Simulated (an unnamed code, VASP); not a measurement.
# Cross-check of CuI between VASP and the unnamed code, part 3 of 4

Aim: how closely do two programs agree when they are given the same cell, functional and k mesh?  The cell is taken from a series of runs on this material, whose earlier steps may have relaxed or scaled it; both programs get it as it stands.

VASP 6.6.1 and the unnamed code.

So far: Starting point; VASP: zone-centre phonons, LDA.

### 3. The unnamed code: zone-centre phonons, LDA

Level of this step: the unnamed code beside VASP: Kohn-Sham DFT, plane waves, LDA (unnamed code).

The unnamed code runs on its default PAW (the set named soft_2) files.

The same cell, functional (in two slightly different forms) and mesh now go to the unnamed code, which takes its cutoff from its data sets.

input.yaml

```yaml
crystal:
  lattice:
    - [4.0071397345, 0.0, 0.0]
    - [-2.0035698672, 3.4702848066, 0.0]
    - [0.0, 0.0, 7.0147263177]
  atoms:
    - { symbol: Cu, position: [0.6666666667, 0.3333333333, 0.594184771] }
    - { symbol: Cu, position: [0.3333333333, 0.6666666667, 0.405815229] }
    - { symbol: I, position: [0.3333333333, 0.6666666667, 0.7674405086] }
    - { symbol: I, position: [0.6666666667, 0.3333333333, 0.2325594914] }
kpoints:
  mp_grid: { grid: [9, 9, 4] }
hamiltonian:
  xc: lda
scf:
  occupations: { method: fixed }
output:
  eigenvalues: true
phonons:
  method: dfpt
  dielectric: true
  rigid_motions: translations
```

On the command line:

```sh
$ dft run input.yaml --threads 2 --pin off --max-ram 5120MiB --backend cpu --events-out ev --progress --plain --runs-dir out
```

Numbers of over 12 decimals in the logs are rounded to 6 here.

What it wrote:

```text
Engine: dft, x86_64-unknown-linux-gnu
Pseudopotentials: kind: paw
Pseudopotential: Cu, paw, valence charge 19, recommended cutoff 420 eV (normal), Cu.paw
Pseudopotential: I, paw, valence charge 17, recommended cutoff 420 eV (normal), I.paw
Functional definition: SPW92
  exchange = slater_x
  correlation = pw_c
Crystal: 4 atoms, lattice volume = 97.546 Å³
Basis set: ecut = 420 eV, 1943 PW (Γ), exchange–correlation on 54×54×96 points (8 copies of the dense FFT grid, shifted against one another)
Bands: 44, of which v1, the nominal top of the filled ones, is band 36 counted from 1 (35 counted from 0)
Symmetry: 12 space group operations
k-points: 95 of 324 (irreducible under 2 space group operations, time reversal used)
Non-local potential: Cu, projectors of the file, l = 0: 3, l = 1: 2, l = 2: 3, l = 3: 1
Non-local potential: I, projectors of the file, l = 0: 2, l = 1: 2, l = 2: 2, l = 3: 2
PAW form: soft (Blöchl's): semilocal exchange-correlation on the pseudo side does not see the compensation charge
PAW frozen core: Cu, regenerated for the run's functional, and the local potential with it (the file was generated under x = pbe(κ = 0.804, μ = 0.219515), c = pbe(β = 0.066725))
PAW frozen core: I, regenerated for the run's functional, and the local potential with it (the file was generated under x = pbe(κ = 0.804, μ = 0.219515), c = pbe(β = 0.066725))
PAW one-centre angular grid: Cu, 590 points (default); XC on 64 Gauss nodes
PAW one-centre angular grid: I, 590 points (default); XC on 64 Gauss nodes
Initial density: superposition of atomic densities (neutral atoms: chi_scale 0, normalization atom), corrected by the library's trained network
Initial wavefunctions: pseudopotential atomic-orbital guess
Functional: x = slater, c = lda
SCF iter   1: F=—  HF=-27823.639222 eV  |F-HF|=—  |Δ(HF+E_count)|=         —  Δρ=1.25e-2  dr2=7.00e-2  ethr=1.77e-3  ⟨swp⟩=5.1  Hψ=14356  notcnv=0  defer=535
preconditioner: auto → Resta (q_TF=auto, 2.594 Å⁻¹)  ε∞=6.6  [insulator: Δε(μ)=1.496 eV  Ē_g=9.506 eV  n_scr=34 (ndim 8)  ℏωp=22.6 eV  f_vac=0.132  ε∞_Penn≈6.6]
SCF iter   2: F=—  HF=-27823.635681 eV  |F-HF|=—  |Δ(HF+E_count)|=   3.54e-3  Δρ=7.92e-3  dr2=4.41e-2  ethr=9.72e-5  ⟨swp⟩=2.2  Hψ=8583  notcnv=0  defer=555
SCF iter   3: F=—  HF=-27823.622209 eV  |F-HF|=—  |Δ(HF+E_count)|=   1.35e-2  Δρ=2.59e-3  dr2=3.16e-3  ethr=6.13e-5  ⟨swp⟩=2.0  Hψ=5418  notcnv=0  defer=568
SCF iter   4: F=—  HF=-27823.621751 eV  |F-HF|=—  |Δ(HF+E_count)|=   4.58e-4  Δρ=3.05e-4  dr2=7.74e-5  ethr=4.38e-6  ⟨swp⟩=2.6  Hψ=5546  notcnv=0  defer=568
SCF iter   5: F=—  HF=-27823.621751 eV  |F-HF|=—  |Δ(HF+E_count)|=   2.19e-7  Δρ=1.30e-4  dr2=1.47e-5  ethr=1.08e-7  ⟨swp⟩=2.0  Hψ=6587  notcnv=0  defer=563
SCF iter   6: F=—  HF=-27823.621760 eV  |F-HF|=—  |Δ(HF+E_count)|=   9.10e-6  Δρ=6.80e-5  dr2=3.44e-6  ethr=2.04e-8  ⟨swp⟩=2.4  Hψ=6153  notcnv=0  defer=524
SCF iter   7: F=—  HF=-27823.621756 eV  |F-HF|=—  |Δ(HF+E_count)|=   3.88e-6  Δρ=1.47e-5  dr2=2.68e-7  ethr=4.78e-9  ⟨swp⟩=2.0  Hψ=6631  notcnv=0  defer=501
SCF iter   8: F=—  HF=-27823.621756 eV  |F-HF|=—  |Δ(HF+E_count)|=   3.25e-8  Δρ=1.04e-5  dr2=9.45e-8  ethr=3.72e-10  ⟨swp⟩=2.1  Hψ=5739  notcnv=0  defer=500
SCF iter   9: F=—  HF=-27823.621756 eV  |F-HF|=—  |Δ(HF+E_count)|=   9.16e-9  Δρ=3.10e-6  dr2=5.72e-9  ethr=1.31e-10  ⟨swp⟩=2.3  Hψ=5817  notcnv=0  defer=499
SCF iter  10: F=—  HF=-27823.621756 eV  |F-HF|=—  |Δ(HF+E_count)|=  9.09e-11  Δρ=1.09e-6  dr2=8.22e-10  ethr=7.95e-12  ⟨swp⟩=2.1  Hψ=5189  notcnv=0  defer=499
SCF iter  11: F=—  HF=-27823.621756 eV  |F-HF|=—  |Δ(HF+E_count)|=  7.28e-11  Δρ=3.83e-7  dr2=1.33e-10  ethr=1.14e-12  ⟨swp⟩=2.0  Hψ=6587  notcnv=0  defer=499
SCF iter  12: F=-27823.621756 eV  HF=-27823.621756 eV  |F-HF|=1.46e-11  |Δ(HF+E_count)|=  7.28e-12  Δρ=6.29e-8  dr2=6.42e-12  ethr=1.00e-12  ⟨swp⟩=15.3  Hψ=28338  notcnv=0
SCF 1 converged in 12 iterations: F = -27823.621756 eV  dr2 = 6.42e-12
  greatest PAW one-centre occupation: 1.000 electrons in one spin orbital (limit 2), on the Cu atom at site 1 (counted from 0), in its partial waves of l = 0
NSCF: frozen V_eff on 4 k-points
DFPT response loops at Γ: preconditioner auto → Resta (q_TF=auto, 2.594 Å⁻¹)  ε∞=6.2 (no band partly filled); β = 1.00, the filter's whole step (`scf.mixing.beta` (0.50) is not read by the response loops at its default; to damp them type it under 1.00, their step now; it binds the ground state too); Broyden in place of MSR1
── the response to a field inside a basis, on 12×12×6 k-points: an SCF that follows is theirs, and a resumed run solves both again ──
Bands: 37, of which v1, the nominal top of the filled ones, is band 36 counted from 1 (35 counted from 0)
k-points: 234 of 864 (irreducible under 4 space group operations)
Initial density: handed on by an earlier stage of this run
Initial wavefunctions: pseudopotential atomic-orbital guess (no wavefunctions were taken with the density)
Eigensolver: Dense (234 Hₖ)
SCF iter   1: F=—  HF=-27823.604086 eV  |F-HF|=—  |Δ(HF+E_count)|=         —  Δρ=1.09e-4  dr2=2.39e-6  ethr=1.00e-1
preconditioner: auto → Resta (q_TF=auto, 2.594 Å⁻¹)  ε∞=11.9  [insulator: Δε(μ)=1.789 eV  Ē_g=6.830 eV  n_scr=34 (ndim 8)  ℏωp=22.6 eV  f_vac=0.124  ε∞_Penn≈11.9]
SCF iter   2: F=—  HF=-27823.604087 eV  |F-HF|=—  |Δ(HF+E_count)|=   1.26e-6  Δρ=7.18e-5  dr2=2.45e-6  ethr=3.32e-9
SCF iter   3: F=—  HF=-27823.604088 eV  |F-HF|=—  |Δ(HF+E_count)|=   4.67e-7  Δρ=4.53e-5  dr2=7.00e-7  ethr=3.32e-9
SCF iter   4: F=-27823.604087 eV  HF=-27823.604087 eV  |F-HF|=4.31e-9  |Δ(HF+E_count)|=   1.28e-7  Δρ=5.04e-6  dr2=2.64e-8  ethr=9.72e-10
SCF 1 converged in 4 iterations: F = -27823.604087 eV  dr2 = 2.64e-8
DFPT response loops at Γ: preconditioner auto → Resta (q_TF=auto, 2.594 Å⁻¹)  ε∞=5.8 (no band partly filled); β = 1.00, the filter's whole step (`scf.mixing.beta` (0.50) is not read by the response loops at its default; to damp them type it under 1.00, their step now; it binds the ground state too); Broyden in place of MSR1
WARN: field response: ε∞ stands inside a basis, on 12×12×6 points; the force constants stand on the 9×9×4 k-mesh, whose period is 11.18 times the interband length at k = (0.0000, 0.0000, 0.0000), direct gap 1.563 eV, under 14: take them and everything formed from them as unconverged, and compare with a denser kpoints.mp_grid
SCF converged after 12 iterations
Free energy (F): -27823.621756 eV
Harris-Foulkes:  -27823.621756 eV  (|F-HF|=1.46e-11)
Internal energy: -27823.621756 eV  (E = F + TS)
E sigma→0 (E₀):  -27823.621756 eV
Fermi energy:    9.473596 eV
--- Per-component energies (eV) ---
  E_band       = -1640.030645
  E_kinetic    = 985.244651
  E_local      = -16452.935274  (includes V_loc(G=0)·N_el)
  E_nonlocal   = 639.000196
  E_hartree    = 7727.005403
  E_xc         = -431.679286
  E_vxc        = -487.017374  (∫ρ·V_xc dr)
  E_paw        = -12525.480646  (= ΣΔE_a)
  E_vpaw       = -1778.334201  (= ΣTr[D̂ρ^β])
  E_aug_tail   = 0.000546  (compensation charges beyond the density's cutoff)
  E_ewald      = -7767.239096
  E_core_change = 2.461750  (= ΣΔE_core)
  E_smearing   = -0.000000  (= −TS)
  E_closure    = -0.000000  (closes the sum)
  Σ components = -27823.621756   (vs F -27823.621756, Δ=0.00e0)
--- Band table (eV; the first three rows and the last of 95) ---
  k-point 0: bands = [... 32 lower, 8.9781, 8.9955, 9.4736, 9.4736, 11.0365, 12.5094, 14.1893, 15.2127, ... 4 higher]
  k-point 1: bands = [... 32 lower, 9.0267, 9.0267, 9.4030, 9.4030, 11.8686, 12.5474, 13.9909, 15.0217, ... 4 higher]
  k-point 2: bands = [... 32 lower, 9.1069, 9.1069, 9.3007, 9.3007, 12.5201, 12.5981, 13.9844, 14.9023, ... 4 higher]
  k-point 94: bands = [... 32 lower, 7.7964, 8.1495, 8.3457, 8.6252, 12.6316, 12.7230, 13.9717, 15.3539, ... 4 higher]
--- Phonons (Γ-DFPT): 4 representative perturbations + reference, on 95 of 324 k-points (Σ response iterations 16) ---
  k mesh reduced under 2 symmetry operations, with k and −k counted as one. Each operation leaves every solved perturbation unchanged. A smaller set is not considered because the run solves the response to a homogeneous field
  ASR residual: 5.951e-5 → 0.000e0 eV/Å²; symmetrization residual: 2.365e-5 eV/Å²
  ASR residual per site (eV/Å²): 5.95e-5 5.95e-5 3.25e-5 3.25e-5
  Γ frequencies (cm⁻¹): 0.00 0.00 0.00 36.46 36.46 99.31 99.31 114.92 133.99 133.99 166.28 178.17
  ε∞ (high-frequency dielectric tensor):
        6.563299    -0.000000     0.000000
       -0.000000     6.563299    -0.000000
        0.000000    -0.000000     6.059275
  ε⁰ (static dielectric tensor: ions relaxed, cell fixed):
        8.819658    -0.000000     0.000000
       -0.000000     8.819658    -0.000000
        0.000000    -0.000000     6.422494
  ε⁰ − ε∞ (ionic part):
        2.256359    -0.000000    -0.000000
       -0.000000     2.256359    -0.000000
       -0.000000    -0.000000     0.363219
  softest optical mode at Γ: 36.46 cm⁻¹; the repairs (sum rule, projections) moved no ω² at Γ by more than (1.21 cm⁻¹)²
  Born effective charges Z* (e; rows j = field, columns β = displacement):
    site 0:
         0.96644   -0.00000    0.00000
        -0.00000    0.96644   -0.00000
         0.00000   -0.00000    0.69566
    site 1:
         0.96644   -0.00000    0.00000
        -0.00000    0.96644   -0.00000
         0.00000   -0.00000    0.69566
    site 2:
        -0.96644    0.00000   -0.00000
         0.00000   -0.96644    0.00000
        -0.00000    0.00000   -0.69566
    site 3:
        -0.96644    0.00000   -0.00000
         0.00000   -0.96644    0.00000
        -0.00000    0.00000   -0.69566
  Z* charge neutrality: 5.615e-4 e pre-enforcement
  solved inside a basis spanned on kpoints, on 12×12×6 k-points, its susceptibility summed on 14×14×6: ε∞ is read to err by 2.2e-2, Z* by 2.0e-2 e (field_mesh: kpoints solves on kpoints); Z* is corrected for what the basis lacks
  optical modes at Γ without the LO–TO term, one row a degenerate level:
      ω (cm⁻¹)  modes    IR ((D/Å)²/amu)
         36.46      2             0.0000
         99.31      2             2.0356
        114.92      1             0.0000
[...]
optical modes at Γ + LO–TO along q̂ = [1.0000, 0.0000, 0.0000]:
      ω (cm⁻¹)  modes    IR ((D/Å)²/amu)
[...]
optical modes at Γ + LO–TO along q̂ = [0.0000, 1.0000, 0.0000]:
      ω (cm⁻¹)  modes    IR ((D/Å)²/amu)
[...]
166.28      1             0.0000
        178.17      1             0.5274
  optical modes at Γ + LO–TO along q̂ = [0.0000, 0.0000, 1.0000]:
      ω (cm⁻¹)  modes    IR ((D/Å)²/amu)
         36.46      2             0.0000
         99.31      2             2.0356
        114.92      1             0.0000
        133.99      2             0.0000
        166.28      1             0.0000
        183.44      1             0.5274
```

Elapsed: 3.6 min, on 2 threads of Intel Xeon Platinum 8488C (Sapphire Rapids), shared host; peak memory 2.5 GiB.

In the SCF lines HF is the Harris–Foulkes energy and dr2 the Hartree energy of the density residual, in eV; the loop may stop once dr2 is under the threshold and the program's other checks hold. Hψ counts applications of the Hamiltonian.

### 4. Side by side

Known differences besides the PAW data sets themselves: the two LDA forms differ slightly; fixed occupations in the unnamed code, narrow Gaussian smearing in VASP; VASP's response is taken on the typed mesh, the unnamed code refines its own for the field response alone; the data sets hold 72 valence electrons in the unnamed code (default PAW (the set named soft_2) files) and 36 in VASP; the cutoff is 420 eV in the unnamed code and 400 eV in VASP; the unnamed code makes its cores anew for this functional, VASP keeps those of its LDA data sets. Total energies have different zeros and are not compared.

Compared:

```csv
quantity,unnamed code,VASP,difference
ε∞ xx,6.56,6.55,+0.18 %
ε∞ yy,6.56,6.55,+0.18 %
ε∞ zz,6.06,6.09,-0.45 %
Born charge of Cu1 (mean of the diagonal) (e),0.88,0.88,0.00
Born charge of I3 (mean of the diagonal) (e),-0.88,-0.88,0.00
mode 4 to 5 (cm⁻¹),36.5,36.9,-0.5
mode 6 to 7 (cm⁻¹),99.3,100.0,-0.65 %
mode 8 (cm⁻¹),114.9,114.3,+0.53 %
mode 9 to 10 (cm⁻¹),134.0,134.6,-0.45 %
mode 11 (cm⁻¹),166.3,165.9,+0.20 %
mode 12 (cm⁻¹),178.2,178.5,-0.16 %
```

### 5. The unnamed code: single point, LDA

With cell and atoms fixed, the geometry can't cause a difference; cores, projectors, grids and the points listed under the comparison can. The cell compared in this pair holds 110.39 Å³, against 97.55 Å³ for the pair before.

The cell is taken from a series of runs on this material, whose earlier steps may have relaxed or scaled it; both programs get it as it stands.

input.yaml

```yaml
crystal:
  lattice:
    - [4.128618, 0.0, 0.0]
    - [-2.064309, 3.575488, 0.0]
    - [0.0, 0.0, 7.478106]
  atoms:
    - { symbol: Cu, position: [0.666667, 0.333333, 0.589952] }
    - { symbol: Cu, position: [0.333333, 0.666667, 0.410048] }
    - { symbol: I, position: [0.333333, 0.666667, 0.754748] }
    - { symbol: I, position: [0.666667, 0.333333, 0.245252] }
kpoints:
  mp_grid: { grid: [6, 6, 4] }
hamiltonian:
  xc: lda
scf:
  occupations: { method: gaussian, width: 0.1 }
output:
  forces: true
  stress: true
  eigenvalues: true
```

What it wrote:

```text
[...]
k-point 0: bands = [... 32 lower, 7.2223, 7.2223, 7.5988, 7.5988, 9.0699, 10.4494, 12.3027, 13.2899, ... 3 higher]
  k-point 1: bands = [... 32 lower, 7.2473, 7.2473, 7.5624, 7.5624, 9.7225, 10.4678, 12.2114, 13.1921, ... 3 higher]
  k-point 2: bands = [... 32 lower, 7.2799, 7.2799, 7.5183, 7.5183, 10.3841, 10.3987, 12.2796, 13.1187, ... 3 higher]
  k-point 23: bands = [... 32 lower, 6.1111, 6.5381, 6.5381, 6.8992, 10.7629, 10.7629, 11.5204, 13.3887, ... 3 higher]
[key lines of the parts left out:]
SCF converged after 8 iterations
Free energy (F): -27823.498305 eV
Fermi energy:    8.336748 eV
P = ⅓ Tr σ = -3.6091 GPa (-36.091 kbar)
```

The job ended after 3.8 s (2 threads of Intel Xeon Platinum 8488C (Sapphire Rapids), shared host; peak memory 0.48 GiB).

The run ends at a pressure of -3.61 GPa, with forces up to 0.48 eV/Å.

### 6. VASP: single point, LDA

The same cell, functional (in two slightly different forms), mesh and smearing now go to VASP, with its own data sets and cutoff.

INCAR

```
SYSTEM = CuI
PREC = Accurate
ENCUT = 400
EDIFF = 1E-06
NELM = 100
ISMEAR = 0
SIGMA = 0.1
LREAL = .FALSE.
ALGO = Normal
GGA = CA
NBANDS = 24
LORBIT = 11
LWAVE = .FALSE.
LCHARG = .FALSE.
KPAR = 2
ISIF = 2
```

POSCAR

```
CuI
1.0
    4.1286180000      0.0000000000      0.0000000000
   -2.0643090000      3.5754880000      0.0000000000
    0.0000000000      0.0000000000      7.4781060000
Cu I
2 2
Direct
    0.6666670000      0.3333330000      0.5899520000
    0.3333330000      0.6666670000      0.4100480000
    0.3333330000      0.6666670000      0.7547480000
    0.6666670000      0.3333330000      0.2452520000
```

KPOINTS

```
Automatic mesh
0
Gamma
6 6 4
0 0 0
```

Potentials, in the order of the species: Cu and I (LDA family, release 64).

On the command line:

```sh
$ mpirun -np 2 vasp_std
```

What it wrote:

```text
[... set-up lines as in an earlier step ...]
 entering main loop
       N       E                     dE             d eps       ncg     rms          rms(c)
DAV:   1     0.246742759136E+03    0.24674E+03   -0.12979E+04  1152   0.134E+03
DAV:   2     0.794880993828E+01   -0.23879E+03   -0.22967E+03  1152   0.300E+02
DAV:   3    -0.135121701941E+02   -0.21461E+02   -0.21106E+02  1592   0.112E+02
DAV:   4    -0.145814585075E+02   -0.10693E+01   -0.10678E+01  1496   0.234E+01
[...]
DAV:  14    -0.138916819139E+02   -0.80686E-06   -0.14526E-05  1520   0.104E-01    0.144E-02
DAV:  15    -0.138916802639E+02    0.16500E-05   -0.16777E-06   968   0.308E-02    0.145E-02
DAV:  16    -0.138916800211E+02    0.24275E-06   -0.22499E-06   944   0.145E-02
   1 F= -.13891680E+02 E0= -.13891680E+02  d E =-.261936E-12
```

Parts of OUTCAR (step 6):

```text
  Total       -2.4191675     -2.4191674     -2.6178503      0.0000000     -0.0000000      0.0000000
  in kB      -35.1111351    -35.1111337    -37.9947632      0.0000000     -0.0000000      0.0000000
  external PRESSURE =     -36.0723440 kB  Pullay stress =       0.0000000 kB

 POSITION                                       TOTAL-FORCE (eV/Angst)
 -----------------------------------------------------------------------------------
      2.06431      1.19183      4.41172        -0.000000      0.000000     -0.031254
     -0.00000      2.38366      3.06638         0.000000     -0.000000      0.031254
     -0.00000      2.38366      5.64409         0.000000     -0.000000     -0.462190
      2.06431      1.19183      1.83402        -0.000000      0.000000      0.462190
 -----------------------------------------------------------------------------------
    total drift:                                0.000000      0.000000      0.000000

  FREE ENERGIE OF THE ION-ELECTRON SYSTEM (eV)
  ---------------------------------------------------
  free  energy   TOTEN  =       -13.8916800211 eV

  energy  without entropy=      -13.8916800211  energy(sigma->0) =      -13.89168002

[... 3 further parts left out ...]
[key lines of the parts left out:]
E-fermi :   4.4287
```

The run ends at a pressure of -3.61 GPa, with forces up to 0.46 eV/Å.

### 7. Comparison

The two programs side by side:

```csv
quantity,unnamed code,VASP,difference
pressure (GPa),-3.61,-3.61,0.00
gap on the k mesh (eV),1.471,1.507,-0.036
```

Forces (eV/Å; atoms numbered as in POSCAR):

```csv
atom,"unnamed code x, y, z","VASP x, y, z"
Cu1,"0.000, 0.000, -0.046","0.000, 0.000, -0.031"
Cu2,"0.000, 0.000, 0.046","0.000, 0.000, 0.031"
I3,"0.000, 0.000, -0.478","0.000, 0.000, -0.462"
I4,"0.000, 0.000, 0.478","0.000, 0.000, 0.462"
```

The forces differ by 8.9 meV/Å r.m.s., which is 4.7 % of the r.m.s. force of 0.19 eV/Å (both taken over all components).

(Continued in part 4 of 4.)

[Lines on the potential files, build, host, timing and source positions are cut from VASP's logs without a mark.]

[Logs are printed without paths, hosts, clocks, repeated set-up lines and the standing remarks that a program may print on its own settings, such as how far it seeks lower states.]

[Hosts, paths, dates, database ids (printed as entryN), source tags and the programs' standing remarks are cut or masked in the printed files.]
